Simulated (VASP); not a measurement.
# YSb (Fm-3m) in VASP: a series of runs

The runs below take YSb through single point, with r2SCAN.

Program: VASP 6.6.1. These are calculated values, not measurements. Logs are shortened: lines on timing, memory, paths and dates and some standing lists are left out, and cuts for length are marked.

### Step 1. The cell of the first run

Symmetry: Fm-3m, No. 225, cubic system. Conventional cell: a = 6.190 Å, b = 6.190 Å, c = 6.190 Å, α = 90.00°, β = 90.00°, γ = 90.00°. Within 4.1 Å of Y (site symmetry m-3m) lie 6 Sb at 3.10 Å. Within 4.1 Å of Sb (site symmetry m-3m) lie 6 Y at 3.10 Å.

### Step 2. Single point, r2SCAN

Contents of POSCAR:

```
YSb
1.0
    0.0000000000      3.0950000000      3.0950000000
    3.0950000000      0.0000000000      3.0950000000
    3.0950000000      3.0950000000      0.0000000000
Y Sb
1 1
Direct
    0.5000000000      0.5000000000      0.5000000000
    0.0000000000      0.0000000000      0.0000000000
```

Contents of INCAR.step1:

```
SYSTEM = YSb
PREC = Accurate ; ENCUT = 520
ISMEAR = 0 ; SIGMA = 0.15
LREAL = .FALSE. ; LASPH = .TRUE.
NELM = 100 ; NBANDS = 15
GGA = PE ; ALGO = Normal
EDIFF = 1E-4 ; LWAVE = .TRUE.
LCHARG = .FALSE.
```

Contents of INCAR.step2:

```
SYSTEM = YSb
PREC = Accurate ; ENCUT = 520
EDIFF = 1E-7 ; ISMEAR = 0
SIGMA = 0.15 ; LREAL = .FALSE.
LASPH = .TRUE. ; NELM = 100
ALGO = Normal ; ISIF = 2
LWAVE = .FALSE. ; LCHARG = .FALSE.
METAGGA = R2SCAN ; LMIXTAU = .TRUE.
NBANDS = 15 ; ISTART = 1
```

Contents of KPOINTS:

```
regular mesh
0
G
  14 14 14
  0 0 0
```

Potentials or basis: VASP PAW PBE potentials, release 64 (Y_sv, Sb).

Run with:

```bash
$ cat potpaw_PBE.64/Y_sv/POTCAR potpaw_PBE.64/Sb/POTCAR > POTCAR
$ cp INCAR.step1 INCAR
$ mpirun -np 1 vasp_std > vasp.out
$ cp INCAR.step2 INCAR
$ mpirun -np 1 vasp_std > vasp.out
```

OUTCAR:

```text
SYSTEM = YSb
   PREC = Accurate
   ENCUT = 520
   EDIFF = 1E-7
   ISMEAR = 0
   LREAL = .FALSE.
   LASPH = .TRUE.
   NELM = 100
   ISIF = 2
   METAGGA = R2SCAN
   ISTART = 1

 ion  position               nearest neighbor table
   1  0.500  0.500  0.500-   2 3.10   2 3.10   2 3.10   2 3.10   2 3.10   2 3.10
   2  0.000  0.000  0.000-   1 3.10   1 3.10   1 3.10   1 3.10   1 3.10   1 3.10

  LATTYP: Found a face centered cubic cell.
 ALAT       =     6.1900000000

  Lattice vectors:

 A1 = (   0.0000000000,   3.0950000000,   3.0950000000)
 A2 = (   3.0950000000,   0.0000000000,   3.0950000000)
 A3 = (   3.0950000000,   3.0950000000,   0.0000000000)

Analysis of symmetry for initial positions (statically):
=====================================================================
 Subroutine PRICEL returns:
 Original cell was already a primitive cell.

 Routine SETGRP: Setting up the symmetry group for a
 face centered cubic supercell.

 Subroutine GETGRP returns: Found 48 space group operations
 (whereof 48 operations were pure point group operations)
 out of a pool of 48 trial point group operations.

The static configuration has the point symmetry O_h .

Analysis of symmetry for dynamics (positions and initial velocities):
=====================================================================
 Subroutine PRICEL returns:
 Original cell was already a primitive cell.

 Routine SETGRP: Setting up the symmetry group for a
 face centered cubic supercell.

 Subroutine GETGRP returns: Found 48 space group operations
 (whereof 48 operations were pure point group operations)
 out of a pool of 48 trial point group operations.

The dynamic configuration has the point symmetry O_h .

 Subroutine INISYM returns: Found 48 space group operations
 (whereof 48 operations are pure point group operations),
 and found     1 'primitive' translations

----------------------------------------------------------------------------------------

                                     Primitive cell

  volume of cell :      59.2942

  direct lattice vectors                    reciprocal lattice vectors
     0.000000000  3.095000000  3.095000000    -0.161550889  0.161550889  0.161550889
     3.095000000  0.000000000  3.095000000     0.161550889 -0.161550889  0.161550889
     3.095000000  3.095000000  0.000000000     0.161550889  0.161550889 -0.161550889

  length of vectors
     4.376990976  4.376990976  4.376990976     0.279814347  0.279814347  0.279814347

  position of ions in fractional coordinates (direct lattice)
     0.500000000  0.500000000  0.500000000
     0.000000000  0.000000000  0.000000000

  ion indices of the primitive-cell ions
   primitive index   ion index
                 1           1
                 2           2

----------------------------------------------------------------------------------------

 KPOINTS: regular mesh

Automatic generation of k-mesh.
 Grid dimensions read from file:
 generate k-points for:   14   14   14

 Generating k-lattice:

  Cartesian coordinates                     Fractional coordinates (reciprocal lattice)
    -0.011539349  0.011539349  0.011539349     0.071428571  0.000000000  0.000000000
     0.011539349 -0.011539349  0.011539349     0.000000000  0.071428571  0.000000000
     0.011539349  0.011539349 -0.011539349     0.000000000  0.000000000  0.071428571

  Length of vectors
     0.019986739  0.019986739  0.019986739

  Shift w.r.t. Gamma in fractional coordinates (k-lattice)
     0.000000000  0.000000000  0.000000000

 Subroutine IBZKPT returns following result:
 ===========================================

 Found    104 irreducible k-points:

 Following reciprocal coordinates:
            Coordinates               Weight
  0.000000  0.000000  0.000000      1.000000
  0.071429  0.000000  0.000000      8.000000
  0.142857  0.000000  0.000000      8.000000
  0.214286  0.000000  0.000000      8.000000
  0.285714  0.000000  0.000000      8.000000
  0.357143  0.000000  0.000000      8.000000
[... 16 lines left out ...]
  0.214286  0.142857  0.000000     24.000000
  0.285714  0.142857  0.000000     24.000000
 [... further k-points ...]
   k-points           NKPTS =    104   k-points in BZ     NKDIM =    104   number of bands    NBANDS=     15
   number of dos      NEDOS =    301   number of ions     NIONS =      2
   total plane-waves  NPLWV =  46656
   dimension x,y,z NGX =    36 NGY =   36 NGZ =   36
   dimension x,y,z NGXF=    72 NGYF=   72 NGZF=   72
   ions per type =               1   1
   NGX,Y,Z   is equivalent  to a cutoff of  13.67, 13.67, 13.67 a.u.
   NGXF,Y,Z  is equivalent  to a cutoff of  27.35, 27.35, 27.35 a.u.
 SYSTEM =  YSb
   PREC   = accura    normal or accurate (medium, high low for compatibility)
   ISTART =      1    job   : 0-new  1-cont  2-samecut
   ICHARG =      0    charge: 1-file 2-atom 10-const
   ISPIN  =      1    spin polarized calculation?
   LNONCOLLINEAR =      F non collinear calculations
   LSORBIT =      F    spin-orbit coupling
   LASPH  =      T    aspherical Exc in radial PAW
   ENCUT  =  520.0 eV  38.22 Ry    6.18 a.u.   8.14  8.14  8.14*2*pi/ulx,y,z
   NELM   =    100;   NELMIN=  2; NELMDL=  0     # of ELM steps
   EDIFF  = 0.1E-06   stopping-criterion for ELM
   LREAL  =      F    real-space projection
   EDIFFG = 0.1E-05   stopping-criterion for IOM
   NSW    =      0    number of steps for IOM
   IBRION =     -1    ionic relax: 0-MD 1-quasi-New 2-CG
   NFREE  =      0    steps in history (QN), initial steepest desc. (CG)
   ISIF   =      2    stress and relaxation
   ISYM   =      2    0-nonsym 1-usesym 2-fastsym
   POTIM  = 0.5000    time-step for ionic-motion
   TEBEG  =    0.0;   TEEND  =   0.0 temperature during run
   PSTRESS=    0.0 pullay stress
   NELECT =      16.0000    total number of electrons
   NUPDOWN=      -1.0000    fix difference up-down
   EMIN   =  10.00;   EMAX   =-10.00  energy-range for DOS
   EFERMI =   0.00;   METHOD = LEGACY
   ISMEAR =     0;   SIGMA  =   0.15  broadening in eV -4-tet -1-fermi 0-gaus
   EFERMI_NEDOS =   21; number of points for ismear=-14 and -15
   IALGO  =     38    algorithm
   IMIX   =      4    mixing-type and parameters
     AMIX     =   0.40;   BMIX     =  1.00
     AMIX_MAG =   1.60;   BMIX_MAG =  1.00
  volume/ion in A,a.u.               =      29.65       200.07
  Fermi-wavevector in a.u.,A,eV,Ry     =   1.057899  1.999139 15.226962  1.119150
  Thomas-Fermi vector in A             =   2.193189
   LORBIT       =      0    0 simple, 1 ext, 2 COOP (PROOUT), +10 PAW based schemes
   METAGGA = R2SCAN    functional components
   LHFCALC =     F    Hartree Fock is set to
   AEXX    =    0.0000 exact exchange contribution
   IVDW    =     0    specifies the selected vdW correction
   LEPSILON=     F    determine dielectric tensor
   LRPA    =     F    only Hartree local field effects (RPA)
 non-spin polarized calculation
 Gauss-broadening in eV      SIGMA  =   0.15
  energy-cutoff  :      520.00
  volume of cell :       59.29
 maximum number of plane-waves:      1639
 NGX is ok and might be reduce to    36
   NGX = 17   NGY = 17   NGZ = 17

 number of electron      15.9999999 magnetization

 Free energy of the ion-electron system (eV)
  ---------------------------------------------------
  ext. energy  EPLUGINS =         0.00000000
  ---------------------------------------------------
  free energy    TOTEN  =       -48.79148276 eV

  energy without entropy =      -48.78915948  energy(sigma->0) =      -48.79032112

 E-fermi :   5.2169     XC(G=0): -10.1480

 val. band max:        5.2044006154   @ k =   0.5000   0.4286   0.0000
 cond. band min:       5.2997620580   @ k =   0.4286   0.3571   0.0000
 fundamental gap:      0.0953614426
 Fermi energy:         5.2169453688

 k-point     1 :       0.0000    0.0000    0.0000
  band No.  band energies     occupation
      1     -39.3454      2.00000
      2     -18.6413      2.00000
      3     -18.6413      2.00000
      4     -18.6413      2.00000
      5      -5.1576      2.00000
      6       5.7655      0.00000
      7       5.7655      0.00000
      8       5.7655      0.00000
      9       6.4448      0.00000
     10       6.4448      0.00000
     11       6.4448      0.00000
     12       6.9463      0.00000
     13       6.9463      0.00000
     14       9.8196      0.00000
     15      12.2731      0.00000

 k-point     2 :       0.0714    0.0000    0.0000
  band No.  band energies     occupation
      1     -39.3452      2.00000
      2     -18.6466      2.00000
      3     -18.6415      2.00000
      4     -18.6415      2.00000
      5      -5.1016      2.00000
      6       5.1661      1.36800
      7       5.3592      0.17972
      8       5.3592      0.17971
      9       6.5565      0.00000
     10       6.5565      0.00000
     11       6.7381      0.00000
     12       7.3887      0.00000
     13       7.3887      0.00000
     14      10.1547      0.00000
     15      12.4338      0.00000

 k-point     3 :       0.1429    0.0000    0.0000
  band No.  band energies     occupation
      1     -39.3444      2.00000
      2     -18.6614      2.00000
      3     -18.6421      2.00000
      4     -18.6421      2.00000
      5      -4.9382      2.00000
      6       4.1933      2.00000
      7       4.7530      1.99999
      8       4.7531      1.99999
      9       6.7487      0.00000
     10       6.7487      0.00000
     11       6.9850      0.00000
     12       8.2371      0.00000
     13       8.2371      0.00000
     14      10.9377      0.00000
     15      12.8154      0.00000

 k-point     4 :       0.2143    0.0000    0.0000
  band No.  band energies     occupation
      1     -39.3434      2.00000
      2     -18.6826      2.00000
      3     -18.6429      2.00000
      4     -18.6429      2.00000
      5      -4.6820      2.00000
      6       3.1952      2.00000
      7       4.2110      2.00000
      8       4.2110      2.00000
      9       7.0351      0.00000
     10       7.0351      0.00000
     11       7.1611      0.00000
     12       9.1855      0.00000
     13       9.1855      0.00000
     14      11.5582      0.00000
     15      13.1612      0.00000
[... 307 lines left out ...]
 k-point    22 :       0.1429    0.1429    0.0000
  band No.  band energies     occupation
      1     -39.3441      2.00000
      2     -18.6575      2.00000
      3     -18.6476      2.00000
      4     -18.6476      2.00000
      5      -4.8790      2.00000
      6       3.6931      2.00000
      7       4.9440      1.98992
      8       4.9440      1.98992
      9       6.0443      0.00000
     10       7.0855      0.00000
     11       7.6785      0.00000
     12       7.6785      0.00000
     13       8.2861      0.00000
     14      11.6946      0.00000
     15      13.0585      0.00000

 k-point    23 :       0.2143    0.1429    0.0000
  band No.  band energies     occupation
      1     -39.3433      2.00000
      2     -18.6712      2.00000
      3     -18.6504      2.00000
      4     -18.6484      2.00000
      5      -4.7068      2.00000
      6       3.1303      2.00000
      7       4.5084      2.00000
      8       4.6352      2.00000
      9       6.0764      0.00000
     10       7.2183      0.00000
     11       7.8916      0.00000
     12       8.2185      0.00000
     13       8.8457      0.00000
     14      12.4821      0.00000
     15      13.3935      0.00000

 k-point    24 :       0.2857    0.1429    0.0000
  band No.  band energies     occupation
      1     -39.3422      2.00000
      2     -18.6907      2.00000
      3     -18.6523      2.00000
      4     -18.6489      2.00000
      5      -4.4606      2.00000
      6       2.5445      2.00000
      7       3.9251      2.00000
      8       4.2302      2.00000
      9       6.3116      0.00000
     10       7.5204      0.00000
     11       8.0422      0.00000
     12       8.8654      0.00000
     13       9.6818      0.00000
     14      12.1605      0.00000
     15      13.4254      0.00000

 [... further k-points ...]
[... 5 lines left out ...]
  --------------------------------------------------------------------------------------
  -------------------------------------------------------------------------------------
  Total        0.2476444      0.2476444      0.2476444      0.0000000      0.0000000     -0.0000000
  in kB        6.6915567      6.6915567      6.6915567      0.0000000      0.0000000     -0.0000000
  external PRESSURE =       6.6915567 kB  Pullay stress =       0.0000000 kB

 VOLUME and BASIS-vectors are now :
 -----------------------------------------------------------------------------
  energy-cutoff  :      520.00
  volume of cell :       59.29
      direct lattice vectors                 reciprocal lattice vectors
     0.000000000  3.095000000  3.095000000    -0.161550889  0.161550889  0.161550889
     3.095000000  0.000000000  3.095000000     0.161550889 -0.161550889  0.161550889
     3.095000000  3.095000000  0.000000000     0.161550889  0.161550889 -0.161550889

 POSITION                                       TOTAL-FORCE (eV/Angst)
 -----------------------------------------------------------------------------------
      3.09500      3.09500      3.09500         0.000000      0.000000     -0.000000
      0.00000      0.00000      0.00000        -0.000000     -0.000000      0.000000
 -----------------------------------------------------------------------------------
    total drift:                                0.000000      0.000000      0.000000

  FREE ENERGIE OF THE ION-ELECTRON SYSTEM (eV)
  ---------------------------------------------------
  free  energy   TOTEN  =       -48.7914827604 eV

  energy  without entropy=      -48.7891594822  energy(sigma->0) =      -48.79032112
```

Wall time 15 min (1 thread of AMD EPYC 7R43 (Zen 3), shared host); peak memory 0.27 GiB.

What came out:

```
Free energy            : -48.7915 eV
Pressure               : 0.7 GPa
Band gap on the k mesh : zero (bands 8 and 9 overlap by 0.89 eV)
```

Levels at points of the mesh, in eV from the Fermi level:
| k point | band 4 | band 5 | band 6 | band 7 | band 8 | band 9 | band 10 | band 11 | band 12 | band 13 |
| --- | --- | --- | --- | --- | --- | --- | --- | --- | --- | --- |
| (0.00, 0.00, 0.00) | -23.86 | -10.37 | 0.55 | 0.55 | 0.55 | 1.23 | 1.23 | 1.23 | 1.73 | 1.73 |
| (0.50, 0.00, 0.00) | -23.86 | -8.85 | -4.45 | -2.02 | -2.02 | 3.12 | 3.12 | 3.43 | 3.65 | 6.27 |
| (0.50, 0.50, 0.00) | -23.89 | -9.16 | -3.20 | -0.99 | -0.99 | -0.34 | 2.58 | 3.21 | 3.82 | 3.82 |

Caveat: the PAW data sets were made with another functional, which shifts forces and pressure a little; spin-orbit coupling is left out, which moves the levels of the heavy elements.

### Step 3. Single point, r2SCAN

POSCAR is that of step 2.

Contents of INCAR.step1:

```
PREC = Accurate
ENCUT = 520
ISMEAR = 0
SIGMA = 0.15
LREAL = False
LASPH = True
NELM = 80
NBANDS = 15
GGA = PE
ALGO = Normal
EDIFF = 1E-4
LWAVE = True
LCHARG = False
```

Contents of INCAR.step2:

```
PREC = Accurate
ENCUT = 520
EDIFF = 1E-6
ISMEAR = 0
SIGMA = 0.15
LREAL = False
LASPH = True
NELM = 80
ALGO = Normal
ISIF = 2
LWAVE = False
LCHARG = False
METAGGA = R2SCAN
LMIXTAU = True
NBANDS = 15
ISTART = 1
```

Contents of KPOINTS:

```
regular mesh
0
Gamma
  14 14 14
```

Potentials or basis: VASP PAW PBE potentials, release 64 (Y_sv, Sb).

Run with:

```bash
$ cat potpaw_PBE.64/Y_sv/POTCAR potpaw_PBE.64/Sb/POTCAR > POTCAR
$ cp INCAR.step1 INCAR
$ mpirun -np 1 vasp_std > vasp.out
$ cp INCAR.step2 INCAR
$ mpirun -np 1 vasp_std > vasp.out
```

OUTCAR:

```text
PREC = Accurate
   ENCUT = 520
   EDIFF = 1E-6
   ISMEAR = 0
   LREAL = False
   LASPH = True
   NELM = 80
   ISIF = 2
   METAGGA = R2SCAN
   ISTART = 1

 ion  position               nearest neighbor table
   1  0.500  0.500  0.500-   2 3.10   2 3.10   2 3.10   2 3.10   2 3.10   2 3.10
   2  0.000  0.000  0.000-   1 3.10   1 3.10   1 3.10   1 3.10   1 3.10   1 3.10

  LATTYP: Found a face centered cubic cell.
 ALAT       =     6.1900000000

  Lattice vectors:

[... 621 lines left out ...]

  FORCE on cell =-STRESS in cart. coord.  units (eV):
  Direction    XX          YY          ZZ          XY          YZ          ZX
  --------------------------------------------------------------------------------------
  -------------------------------------------------------------------------------------
  Total        0.2507468      0.2507468      0.2507468     -0.0000000     -0.0000000      0.0000000
  in kB        6.7753869      6.7753869      6.7753869     -0.0000000     -0.0000000      0.0000000
  external PRESSURE =       6.7753869 kB  Pullay stress =       0.0000000 kB

 VOLUME and BASIS-vectors are now :
 -----------------------------------------------------------------------------
  energy-cutoff  :      520.00
  volume of cell :       59.29
      direct lattice vectors                 reciprocal lattice vectors
     0.000000000  3.095000000  3.095000000    -0.161550889  0.161550889  0.161550889
     3.095000000  0.000000000  3.095000000     0.161550889 -0.161550889  0.161550889
     3.095000000  3.095000000  0.000000000     0.161550889  0.161550889 -0.161550889

 POSITION                                       TOTAL-FORCE (eV/Angst)
 -----------------------------------------------------------------------------------
      3.09500      3.09500      3.09500        -0.000000      0.000000     -0.000000
      0.00000      0.00000      0.00000         0.000000     -0.000000      0.000000
 -----------------------------------------------------------------------------------
    total drift:                                0.000000      0.000000      0.000000

  FREE ENERGIE OF THE ION-ELECTRON SYSTEM (eV)
  ---------------------------------------------------
  free  energy   TOTEN  =       -48.7914824006 eV

  energy  without entropy=      -48.7891591218  energy(sigma->0) =      -48.79032076
```

It took 11 min on 1 thread of Intel Xeon 8259CL, shared host; peak memory 0.31 GiB.

What came out:

```yaml
Free_energy: -48.7915 eV
Pressure: 0.7 GPa
Band_gap_on_the_k_mesh: zero (bands 8 and 9 overlap by 0.89 eV)
```

Levels at points of the mesh, in eV from the Fermi level:
| k point | band 6 | band 7 | band 8 | band 9 | band 10 | band 11 |
| --- | --- | --- | --- | --- | --- | --- |
| (0.00, 0.00, 0.00) | 0.55 | 0.55 | 0.55 | 1.23 | 1.23 | 1.23 |
| (0.50, 0.00, 0.00) | -4.45 | -2.02 | -2.02 | 3.12 | 3.12 | 3.43 |
| (0.50, 0.50, 0.00) | -3.20 | -0.99 | -0.99 | -0.34 | 2.58 | 3.21 |

Caveat: the PAW data sets were made with another functional, which shifts forces and pressure a little; spin-orbit coupling is left out, which moves the levels of the heavy elements.
